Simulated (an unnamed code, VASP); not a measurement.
# AlGa8N9 (Al0.1Ga0.9N, wurtzite) in two plane-wave programs, part 2 of 2

Wanted: the spread between two codes on one cell, functional and k mesh. The cell is invented: As first built, before any earlier steps moved the atoms or strained the cell (in the runner's words): 3x3x2 conventional cells of the GaN type (72 atoms: 36 N, 4 Al, 32 Ga); Ga/Al share their sites, one random draw; start lattice by linear mixing of the end members' cells; atoms moved at random by 0.02 A. It may not be a known or stable phase. Of the first pair: The structure shown is the start of the unnamed-code relaxation below; VASP solves that cell, so the two are compared at the walk's first step.

VASP 6.6.1 and the unnamed code.

So far: Starting point; the unnamed code: relaxation, PBE.

## 3. VASP: single point, PBE, start cell, pair 1

Level of this step: PBE; plane waves and PAW (N, Al, Ga_d); invented cell (VASP).

The same cell, functional and mesh now go to VASP, with its own data sets.

Lines of VASP's logs that name or quote its potential files are left out.

INCAR reads:

```
SYSTEM = AlGa8N9
PREC = Accurate
ENCUT = 520
EDIFF = 1E-06
NELM = 120
ISMEAR = 0
SIGMA = 0.01
LREAL = Auto
ALGO = Normal
GGA = PE
NBANDS = 360
LORBIT = 11
LWAVE = .FALSE.
LCHARG = .FALSE.
ISIF = 2
LASPH = .TRUE.
GGA_COMPAT = .FALSE.
EFERMI = MIDGAP
KPAR = 8
```

POSCAR reads:

```
AlGa8N9
1.0
    9.5199000000      0.0000000000      0.0000000000
   -4.7599500000      8.2444800000      0.0000000000
    0.0000000000      0.0000000000     10.2950000000
N Al Ga
36 4 32
Direct
    0.1051676145      0.2209235755      0.1874113647
    0.2206056123      0.1074051972      0.4365711510
    0.1080693861      0.2202564625      0.6895580379
    0.2204861534      0.1110318662      0.9392229237
    0.1097498930      0.5552806241      0.1877124818
    0.2208721270      0.4414711419      0.4376493443
    0.1120850076      0.5517995071      0.6891694998
    0.2216867358      0.4428902732      0.9413890238
    0.1112611343      0.8859746157      0.1876444876
    0.2231961260      0.7773200978      0.4388343856
    0.1117856028      0.8905109843      0.6902865469
    0.2210430917      0.7782661854      0.9366002914
    0.4432632579      0.2193346336      0.1863720253
    0.5562290402      0.1132879211      0.4397183099
    0.4407066202      0.2202928505      0.6887615347
    0.5508084037      0.1099887440      0.9373093735
    0.4479252241      0.5572334459      0.1868576979
    0.5544741947      0.4438363608      0.4404565323
    0.4431784028      0.5548197097      0.6881787275
    0.5550556172      0.4439697834      0.9353375425
    0.4438820635      0.8878061442      0.1897717339
    0.5568976622      0.7777203656      0.4387955318
    0.4450081781      0.8914449426      0.6874890724
    0.5552162419      0.7746516457      0.9381738708
    0.7717585978      0.2172847772      0.1869062652
    0.8872002643      0.1115049100      0.4418552695
    0.7752650704      0.2207052476      0.6878970374
    0.8897080659      0.1106801157      0.9370956775
    0.7798758759      0.5568210488      0.1854881010
    0.8887729682      0.4445277325      0.4354541039
    0.7772776492      0.5534733543      0.6893929092
    0.8893964081      0.4446611551      0.9363477416
    0.7751086958      0.8840339233      0.1853035454
    0.8870685219      0.7726139186      0.4391355027
    0.7750259199      0.8907171829      0.6858572122
    0.8906816079      0.7780963748      0.9345118990
    0.5599258348      0.1146100179      0.2498688684
    0.4436827380      0.2218332751      0.4981058766
    0.5572107119      0.4431328598      0.7498980087
    0.8864598117      0.4429266612      0.7475182127
    0.1135697888      0.2218454044      0.0018844099
    0.2214083249      0.1094307949      0.2493734823
    0.1099463532      0.2222456723      0.4992714910
    0.2199156943      0.1077690770      0.7484312773
    0.1137721428      0.5539342687      0.9979504614
    0.2246459420      0.4478632976      0.2471782419
    0.1099069914      0.5540191740      0.4965808645
    0.2237412888      0.4443943099      0.7501408451
    0.1100752272      0.8899894232      0.9989509471
    0.2205781112      0.7750883015      0.2476444876
    0.1133016141      0.8876605923      0.5005730937
    0.2216218710      0.7767136314      0.7490140845
    0.4454037036      0.2214936539      0.9997085964
    0.5570308511      0.1139671635      0.7513161729
    0.4445542345      0.5541889846      0.9973190869
    0.5587271110      0.4467959168      0.2497328800
    0.4465322714      0.5574517738      0.5016124332
    0.4458342405      0.8877818856      0.0029431763
    0.5539794691      0.7798672566      0.2509567751
    0.4485613954      0.8934462816      0.5028848956
    0.5510965768      0.7736812995      0.7515881496
    0.7756268041      0.2221850256      0.0016318601
    0.8828756997      0.1059860658      0.2505002428
    0.7775642394      0.2216270765      0.5000679942
    0.8852526364      0.1074415852      0.7496843128
    0.7737414362      0.5515690498      0.0009810588
    0.8892427620      0.4454253027      0.2480815930
    0.7751855495      0.5531337331      0.4982807188
    0.7772397411      0.8869934793      0.0006896552
    0.8920662404      0.7826933900      0.2472948033
    0.7795262598      0.8886673265      0.4999708596
    0.8852810544      0.7766651141      0.7514424478
```

KPOINTS reads:

```
Automatic mesh
0
Gamma
2 2 2
0 0 0
```

Potentials, in the order of the species: N, Al and Ga_d (PBE family, release 64).

The run is started by

```sh
mpirun -np 8 vasp_std
```

Numbers of over 12 decimals in the logs are rounded to 6 here.

What it wrote:

```text
[banner, memory and clock lines left out]
running    8 mpi-ranks, on    1 nodes
[...]
|                                                                             |
|           W    W    AA    RRRRR   N    N  II  N    N   GGGG   !!!           |
|           W    W   A  A   R    R  NN   N  II  NN   N  G    G  !!!           |
|           W    W  A    A  R    R  N N  N  II  N N  N  G       !!!           |
|           W WW W  AAAAAA  RRRRR   N  N N  II  N  N N  G  GGG   !            |
|           WW  WW  A    A  R   R   N   NN  II  N   NN  G    G                |
|           W    W  A    A  R    R  N    N  II  N    N   GGGG   !!!           |
|                                                                             |
|     For optimal performance we recommend to set                             |
|       NCORE = 2 up to number-of-cores-per-socket                            |
|     NCORE specifies how many cores store one orbital (NPAR=cpu/NCORE).      |
|     This setting can greatly improve the performance of VASP for DFT.       |
|     The default, NCORE=1 might be grossly inefficient on modern             |
|     multi-core architectures or massively parallel machines. Do your        |
|     Unfortunately you need to use the default for GW and RPA                |
|     calculations (for HF NCORE is supported but not extensively tested      |
|     yet).                                                                   |
|                                                                             |

 LDA part: xc-table for (Slater+PW92), standard interpolation
 POSCAR, INCAR and KPOINTS ok, starting setup
[...]
entering main loop
       N       E                     dE             d eps       ncg     rms          rms(c)
DAV:   1     0.115479981161E+05    0.11548E+05   -0.21086E+05  5760   0.306E+03
DAV:   2     0.259023562400E+04   -0.89578E+04   -0.85155E+04  5760   0.888E+02
DAV:   3    -0.826552842006E+02   -0.26729E+04   -0.24868E+04  6904   0.319E+02
DAV:   4    -0.475034031572E+03   -0.39238E+03   -0.38169E+03  6656   0.123E+02
[...]
DAV:  17    -0.447050029668E+03   -0.28481E-04   -0.37323E-04  9504   0.702E-02    0.100E-02
DAV:  18    -0.447050035629E+03   -0.59610E-05   -0.66563E-05  7760   0.339E-02    0.797E-03
DAV:  19    -0.447050036016E+03   -0.38606E-06   -0.72136E-06  5608   0.369E-02
   1 F= -.44705004E+03 E0= -.44705004E+03  d E =0.000000E+00
```

Parts of OUTCAR (step 3):

```text
 POSITION                                       TOTAL-FORCE (eV/Angst)
 -----------------------------------------------------------------------------------
     -0.05040      1.82140      1.92940         0.503754     -0.014619      0.610116
      1.58890      0.88550      4.49450         0.604308      0.813926      0.543370
     -0.01960      1.81590      7.09900         0.200942      0.113615     -0.226031
      1.57050      0.91540      9.66930         0.432460      0.076289     -0.153785
     -1.59830      4.57800      1.93250         0.209277     -0.137593     -0.191906
      0.00130      3.63970      4.50560         0.232738      0.489354     -0.185168
     -1.55950      4.54930      7.09500        -1.315473     -0.091766     -0.085481
      0.00230      3.65140      9.69160         0.348977      0.032588     -0.515340
     -3.15800      7.30440      1.93180        -0.162866      0.418656     -0.119241
     -1.57520      6.40860      4.51780         0.271047      0.026225     -0.206732
     -3.17460      7.34180      7.10650        -0.234247     -0.786824     -0.399626
     -1.60020      6.41640      9.64230         0.452236     -0.069502      0.468024
      3.17580      1.80830      1.91870         0.815248      0.102407      0.832210
      4.75600      0.93400      4.52690        -0.723965      0.443659     -1.071107
[...]
-----------------------------------------------------------------------------------
    total drift:                                0.002329      0.003239      0.049881

  FREE ENERGIE OF THE ION-ELECTRON SYSTEM (eV)
  ---------------------------------------------------
  free  energy   TOTEN  =      -447.0500360155 eV

  energy  without entropy=     -447.0500360155  energy(sigma->0) =     -447.05003602

[... 1 further part left out ...]
```

The run ends at a pressure of 7.02 GPa, with forces up to 1.5 eV/Å.

## 4. Comparison

Known differences besides the potentials themselves: fixed occupations in the unnamed code, narrow Gaussian smearing in VASP; the cutoff is 420 eV in the unnamed code and 520 eV in VASP (PREC = Accurate, projectors in real space). Total energies have different zeros and are not compared.

Forces on 9 of the 72 atoms, those with the largest forces and the largest differences (eV/Å; atoms numbered as in POSCAR):

```csv
atom,"unnamed code x, y, z","VASP x, y, z"
N7,"-1.306, -0.081, -0.095","-1.315, -0.092, -0.085"
N14,"-0.713, 0.438, -1.058","-0.724, 0.444, -1.071"
N15,"0.322, 1.168, -0.869","0.317, 1.182, -0.880"
N19,"1.155, -0.541, 0.550","1.165, -0.547, 0.555"
N21,"-0.122, 1.229, 0.308","-0.117, 1.241, 0.312"
N25,"-0.149, 0.261, 0.726","-0.162, 0.249, 0.723"
N27,"0.192, 1.115, 0.337","0.188, 1.128, 0.341"
N31,"-0.131, -0.666, 0.232","-0.131, -0.683, 0.241"
N36,"-0.452, -0.371, 1.028","-0.451, -0.366, 1.016"
```

The forces differ by 5.6 meV/Å r.m.s., which is 1.3 % of the r.m.s. force of 0.442 eV/Å (both taken over all components).

## 5. The unnamed code: relaxation, PBE

This run makes the geometry at which the two programs are then compared. The cell compared in this pair holds 837.33 Å³, against 808.02 Å³ for the pair before.

The structure compared here is the end of the unnamed-code relaxation.

This is the run of step 2 again, met here at its other cell.

## 6. VASP: single point, PBE, relaxed cell, pair 2

The same cell, functional and mesh now go to VASP, with its own data sets.

Changes to INCAR since step 3:

```diff
@@ -2,3 +2,3 @@
 PREC = Accurate
-ENCUT = 520
+ENCUT = 600
 EDIFF = 1E-06
```

POSCAR reads:

```
AlGa8N9
1.0
    9.6240150000      0.0001930000      0.0000310000
   -4.8118400000      8.3338620000     -0.0000470000
    0.0000340000     -0.0000400000     10.4397340000
N Al Ga
36 4 32
Direct
    0.1107500000      0.2211900000      0.1887600000
    0.2277500000      0.1133800000      0.4401300000
    0.1105100000      0.2214500000      0.6880700000
    0.2224900000      0.1108000000      0.9376100000
    0.1100500000      0.5545600000      0.1875200000
    0.2219000000      0.4442000000      0.4387300000
    0.1048300000      0.5520000000      0.6902200000
    0.2217400000      0.4436700000      0.9381400000
    0.1106200000      0.8884900000      0.1886100000
    0.2214200000      0.7765600000      0.4383000000
    0.1106000000      0.8883100000      0.6882300000
    0.2221800000      0.7773500000      0.9385900000
    0.4470300000      0.2190100000      0.1889500000
    0.5523100000      0.1136900000      0.4347800000
    0.4470300000      0.2271000000      0.6833100000
    0.5548100000      0.1105300000      0.9369200000
    0.4444100000      0.5543500000      0.1878500000
    0.5525500000      0.4382500000      0.4398600000
    0.4468000000      0.5519800000      0.6900800000
    0.5544800000      0.4427600000      0.9318600000
    0.4470000000      0.8943100000      0.1905300000
    0.5546300000      0.7765400000      0.4384900000
    0.4442200000      0.8887600000      0.6874600000
    0.5546800000      0.7771900000      0.9386300000
    0.7712500000      0.2188100000      0.1895300000
    0.8881600000      0.1106700000      0.4384300000
    0.7798200000      0.2270900000      0.6889200000
    0.8882000000      0.1106700000      0.9386000000
    0.7765900000      0.5542100000      0.1866800000
    0.8882500000      0.4440200000      0.4379900000
    0.7743400000      0.5489200000      0.6917500000
    0.8881000000      0.4431900000      0.9328200000
    0.7772600000      0.8880600000      0.1883600000
    0.8879100000      0.7760700000      0.4389000000
    0.7773300000      0.8883000000      0.6884300000
    0.8883800000      0.7770100000      0.9381400000
    0.5549000000      0.1110500000      0.2502000000
    0.4447100000      0.2216000000      0.4990800000
    0.5552900000      0.4424800000      0.7478300000
    0.8873900000      0.4435000000      0.7490800000
    0.1108100000      0.2213900000      0.9996800000
    0.2234400000      0.1108800000      0.2506100000
    0.1113500000      0.2214000000      0.4995900000
    0.2239100000      0.1119200000      0.7484500000
    0.1095400000      0.5542400000      0.9985600000
    0.2218400000      0.4439800000      0.2497400000
    0.1100200000      0.5546100000      0.5008200000
    0.2217800000      0.4438900000      0.7495100000
    0.1107700000      0.8885200000      0.9996700000
    0.2223100000      0.7774700000      0.2495500000
    0.1113300000      0.8889400000      0.4996100000
    0.2213200000      0.7765200000      0.7497100000
    0.4446900000      0.2222000000      0.9995600000
    0.5554500000      0.1125700000      0.7483000000
    0.4445100000      0.5539800000      0.9985400000
    0.5550300000      0.4424100000      0.2505300000
    0.4442800000      0.5538000000      0.5006900000
    0.4443600000      0.8891200000      0.0007900000
    0.5548100000      0.7774400000      0.2495900000
    0.4443500000      0.8899200000      0.4984800000
    0.5547500000      0.7764100000      0.7497400000
    0.7768000000      0.2220600000      0.9996100000
    0.8873800000      0.1105900000      0.2495600000
    0.7757300000      0.2215800000      0.4994900000
    0.8881300000      0.1114300000      0.7496400000
    0.7763000000      0.5535100000      0.9973300000
    0.8873100000      0.4429800000      0.2494400000
    0.7760500000      0.5533600000      0.5016100000
    0.7772400000      0.8881500000      0.9997300000
    0.8879400000      0.7762900000      0.2496600000
    0.7771400000      0.8881000000      0.4998600000
    0.8875600000      0.7753700000      0.7495600000
```

KPOINTS is that of step 3.

The run is started by

```sh
mpirun -np 8 vasp_std
```

What it wrote:

```text
[banner, memory and clock lines left out]
running    8 mpi-ranks, on    1 nodes
[...]
[... a notice as in an earlier step ...]

 LDA part: xc-table for (Slater+PW92), standard interpolation
 POSCAR, INCAR and KPOINTS ok, starting setup
[...]
entering main loop
       N       E                     dE             d eps       ncg     rms          rms(c)
DAV:   1     0.123780506457E+05    0.12378E+05   -0.22872E+05  5768   0.330E+03
DAV:   2     0.282457443448E+04   -0.95535E+04   -0.90875E+04  5760   0.969E+02
DAV:   3    -0.274070946945E+02   -0.28520E+04   -0.26597E+04  6888   0.343E+02
DAV:   4    -0.464374646585E+03   -0.43697E+03   -0.42430E+03  6392   0.132E+02
[...]
DAV:  17    -0.448639154619E+03   -0.86796E-05   -0.21006E-04  9784   0.806E-02    0.867E-03
DAV:  18    -0.448639159081E+03   -0.44621E-05   -0.49393E-05  8592   0.420E-02    0.571E-03
DAV:  19    -0.448639159543E+03   -0.46162E-06   -0.92003E-06  6320   0.201E-02
   1 F= -.44863916E+03 E0= -.44863916E+03  d E =0.000000E+00
```

OUTCAR, selected parts (step 6):

```text
 POSITION                                       TOTAL-FORCE (eV/Angst)
 -----------------------------------------------------------------------------------
      0.00154      1.84338      1.97060        -0.000528      0.000015      0.000760
      1.64632      0.94492      4.59484         0.018193      0.010235      0.007361
     -0.00201      1.84553      7.18326        -0.000104     -0.000322      0.000735
      1.60813      0.92340      9.78840         0.000130     -0.001033      0.002340
     -1.60932      4.62164      1.95764        -0.000576      0.000166     -0.000089
     -0.00184      3.70193      4.58021         0.000062     -0.000463      0.001169
     -1.64723      4.60028      7.20569        -0.018810     -0.008848      0.007866
     -0.00081      3.69749      9.79392        -0.001691      0.000802      0.001671
     -3.21066      7.40457      1.96900         0.000095     -0.000522      0.000410
     -1.60572      6.47177      4.57571        -0.000900      0.000374      0.000503
     -3.20997      7.40305      7.18490         0.001140      0.000542      0.000374
     -1.60219      6.47833      9.79860         0.000882     -0.001435      0.001093
      3.24839      1.82528      1.97259         0.016934     -0.009356      0.008813
      4.76840      0.94757      4.53900        -0.019133      0.010451     -0.016893
[...]
-----------------------------------------------------------------------------------
    total drift:                                0.001229     -0.003520     -0.030467

  FREE ENERGIE OF THE ION-ELECTRON SYSTEM (eV)
  ---------------------------------------------------
  free  energy   TOTEN  =      -448.6391595425 eV

  energy  without entropy=     -448.6391595425  energy(sigma->0) =     -448.63915954
```

The run ends at a pressure of -0.10 GPa, with forces up to 0.028 eV/Å.

## 7. Differences

What differs besides the data sets and the points named for the pairs above, as far as they apply: the cutoff is 420 eV in the unnamed code and 600 eV in VASP (PREC = Accurate, projectors in real space). Total energies have different zeros and are not compared.

Both answers:

```csv
quantity,unnamed code,VASP,difference
pressure (GPa),0.01,-0.10,+0.11
gap on the k mesh (eV),1.946,1.952,-0.006
```

The largest component of a force difference here is 22 meV/Å. A gap on the mesh is an upper bound, since the band edges may lie between its points.

## 8. Outcome

```
r.m.s. force difference (single point, PBE, start cell, pair 1)           : 1.3 % of the r.m.s. force
difference in gap on the k mesh (single point, PBE, relaxed cell, pair 2) : -0.0056 eV
```

The r.m.s. force difference is 1.3 % of the r.m.s. force (single point, PBE, start cell, pair 1), within the 3 % picked in this series as the mark of a large difference. How closely two codes agree says nothing of how well the functional describes the real material.

[Lines on the potential files, build, host, timing and source positions are cut from VASP's logs without a mark.]

[Logs are printed without paths, hosts, clocks, repeated set-up lines and the standing remarks that a program may print on its own settings, such as how far it seeks lower states.]

[Hosts, paths, dates, database ids (printed as entryN), source tags and the programs' standing remarks are cut or masked in the printed files.]

[VASP runs that did not converge can be left out without a line of their own.]
